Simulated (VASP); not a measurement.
# Ga2Os in VASP: notebook, part 2 of 2

VASP 6.6.1. Earlier steps stand in the parts before.

**5. Single point, PBEsol (strain along c alone, the other axes held: -3.0 %, then relaxed in part)**

Contents of INCAR:

```
SYSTEM = Ga2Os
ALGO = Normal ; EDIFF = 1E-6
ENCUT = 520 ; GGA = PS
ISIF = 2 ; ISMEAR = 0
LASPH = .TRUE. ; LCHARG = .FALSE.
LREAL = .FALSE. ; LWAVE = .FALSE.
NBANDS = 43 ; NELM = 100
PREC = Accurate ; SIGMA = 0.02
```

Contents of KPOINTS:

```
k-points
0
G
  8 8 8
  0 0 0
```

Contents of POSCAR:

```
Ga2Os
1.0
   -0.0531686090      4.0117637812      4.3474900475
    2.3389867157     -0.0305266340      4.3474900475
    2.2858181067      3.9812371472      0.0000000000
Ga Os
4 2
Direct
    0.0814881388      0.4178996869      0.0841938775
    0.4178996869      0.0814881388      0.4164182968
    0.1685118612      0.8321003131      0.1658061225
    0.8321003131      0.1685118612      0.8335817032
    0.7497452369      0.7497452369      0.7502547631
    0.5002547631      0.5002547631      0.4997452369
```

Potentials or basis: VASP PAW PBE potentials, release 64 (Ga_d, Os).

Command:

```
> cat potpaw_PBE.64/Ga_d/POTCAR potpaw_PBE.64/Os/POTCAR > POTCAR
> mpirun -np 1 vasp_std > vasp.out
```

OUTCAR:

```text
SYSTEM = Ga2Os
   EDIFF = 1E-6
   ENCUT = 520
   GGA = PS
   ISIF = 2
   ISMEAR = 0
   LASPH = .TRUE.
   LREAL = .FALSE.
   NELM = 100
   PREC = Accurate

 ion  position               nearest neighbor table
   1  0.081  0.418  0.084-   3 2.55   6 2.55   6 2.56   3 2.57   5 2.66   2 2.67   5 2.67   2 2.68
                             2 2.71   5 2.73
   2  0.418  0.081  0.416-   4 2.55   6 2.55   6 2.56   4 2.57   5 2.66   1 2.67   5 2.67   1 2.68
                             1 2.71   5 2.73
   3  0.169  0.832  0.166-   1 2.55   5 2.55   5 2.56   1 2.57   6 2.66   4 2.67   6 2.67   4 2.68
                             4 2.71   6 2.73
   4  0.832  0.169  0.834-   2 2.55   5 2.55   5 2.56   2 2.57   6 2.66   3 2.67   6 2.67   3 2.68
                             3 2.71   6 2.73
   5  0.750  0.750  0.750-   4 2.55   3 2.55   4 2.56   3 2.56   1 2.66   2 2.66   2 2.67   1 2.67
                             1 2.73   2 2.73   6 3.16   6 3.16   6 3.20   6 3.20
   6  0.500  0.500  0.500-   1 2.55   2 2.55   2 2.56   1 2.56   3 2.66   4 2.66   4 2.67   3 2.67
                             3 2.73   4 2.73   5 3.16   5 3.16   5 3.20   5 3.20

  LATTYP: Found a base centered monoclinic cell.
 ALAT       =     4.6783718243
[... 192 lines left out ...]

  energy without entropy =      -39.03169400  energy(sigma->0) =      -39.03169400

 E-fermi :   8.7914     XC(G=0): -13.3884

 val. band max:        8.6712270985   @ k =   0.0000   0.0000   0.0000
 cond. band min:       9.3757744593   @ k =   0.0000   0.2500   0.3750
 fundamental gap:      0.7045473608
 Fermi energy:         8.7913637400

 k-point     1 :       0.0000    0.0000    0.0000
  band No.  band energies     occupation
      1      -6.4367      2.00000
      2      -6.4110      2.00000
      3      -6.3349      2.00000
      4      -6.3009      2.00000
      5      -6.2054      2.00000
      6      -6.2012      2.00000
[... 1093 lines left out ...]
     42      13.7008      0.00000
     43      14.6690      0.00000

 [... further k-points ...]
[... 5 lines left out ...]
  --------------------------------------------------------------------------------------
  -------------------------------------------------------------------------------------
  Total        3.1420274      4.6375737      2.6310022      1.7495128      0.0000000      0.0000000
  in kB       61.7111971     91.0845746     51.6743743     34.3614218      0.0000000      0.0000000
  external PRESSURE =      68.1567153 kB  Pullay stress =       0.0000000 kB

 VOLUME and BASIS-vectors are now :
 -----------------------------------------------------------------------------
  energy-cutoff  :      520.00
  volume of cell :       81.57
      direct lattice vectors                 reciprocal lattice vectors
    -0.053168609  4.011763781  4.347490048    -0.212177863  0.121821429  0.115008889
     2.338986716 -0.030526634  4.347490048     0.212177863 -0.121821429  0.115008889
     2.285818107  3.981237147  0.000000000     0.215431663  0.127488613 -0.115008889

 POSITION                                       TOTAL-FORCE (eV/Angst)
 -----------------------------------------------------------------------------------
      1.16558      0.64935      2.17108         0.000600      0.003211      0.001024
      1.12024      3.33189      2.17108        -0.000600     -0.003211      0.001024
      2.31631      1.31074      4.35015        -0.000600     -0.003211     -0.001024
      2.25532      6.65173      4.35015         0.000600      0.003211     -0.001024
      3.42873      5.97186      6.51902         0.000000      0.000000      0.002571
      2.28582      3.98124      4.34971        -0.000000      0.000000     -0.002571
 -----------------------------------------------------------------------------------
    total drift:                                0.000000      0.000000      0.000000

  FREE ENERGIE OF THE ION-ELECTRON SYSTEM (eV)
  ---------------------------------------------------
  free  energy   TOTEN  =       -39.0316940039 eV

  energy  without entropy=      -39.0316940039  energy(sigma->0) =      -39.03169400
```

Run time: 15 min. Hardware: 1 thread of Intel Xeon 8259CL, shared host; peak memory 0.55 GiB.

What came out:

- Free energy: -39.0317 eV
- Pressure: 6.8 GPa
- Largest force: 0.003 eV/Å
- Band gap on the k mesh: 0.70 eV (least direct gap 0.90 eV)

Forces in eV/Å, atoms in the order of the input:
```
Ga   0.001  0.003  0.001
Ga  -0.001 -0.003  0.001
Ga  -0.001 -0.003 -0.001
Ga   0.001  0.003 -0.001
Os   0.000  0.000  0.003
Os   0.000  0.000 -0.003
```

Stress tensor (GPa, compression positive):
```
6.17 3.44 0.00
3.44 9.11 0.00
0.00 0.00 5.17
```

Caveat: the cell differs from its parent crystal (strain along c alone, the other axes held: -3.0 %, then relaxed in part); the cell stands under pressure; the PAW data sets were made with another functional, which shifts forces and pressure a little; spin-orbit coupling is left out, which moves the levels of the heavy elements.

**6. The runs side by side**

```tsv
cell	gap on the mesh (eV)	pressure (GPa)
a = 5.860, b = 4.870, c = 4.612 Å, angles 76.3, 53.8, 49.9°, 6 atoms, atomic positions A	0.81	14.9
a = 5.920, b = 4.909, c = 4.672 Å, angles 76.3, 53.7, 50.1°, 6 atoms, atomic positions B	0.78	7.1
a = 6.160, b = 5.043, c = 4.940 Å, angles 76.2, 52.7, 51.2°, 6 atoms, atomic positions C	0.64	-14.6
a = 5.916, b = 4.937, c = 4.591 Å, angles 76.7, 54.3, 50.3°, 6 atoms, atomic positions D	0.70	6.8
```

Alike in all rows: task single point; level PBEsol; potentials or basis VASP PAW PBE potentials, release 64 (Ga_d, Os); no spin polarisation; k mesh 8 × 8 × 8; cutoff (eV) 520; smearing gaussian 0.02 eV.

Caveats: the PAW data sets were made with another functional, which shifts forces and pressure a little; spin-orbit coupling is left out, which moves the levels of the heavy elements; the cell stands under pressure (at least some runs); the cell stands under tension (at least some runs).

Total energies depend on the potentials used, so only differences within one code and one set of settings carry meaning.
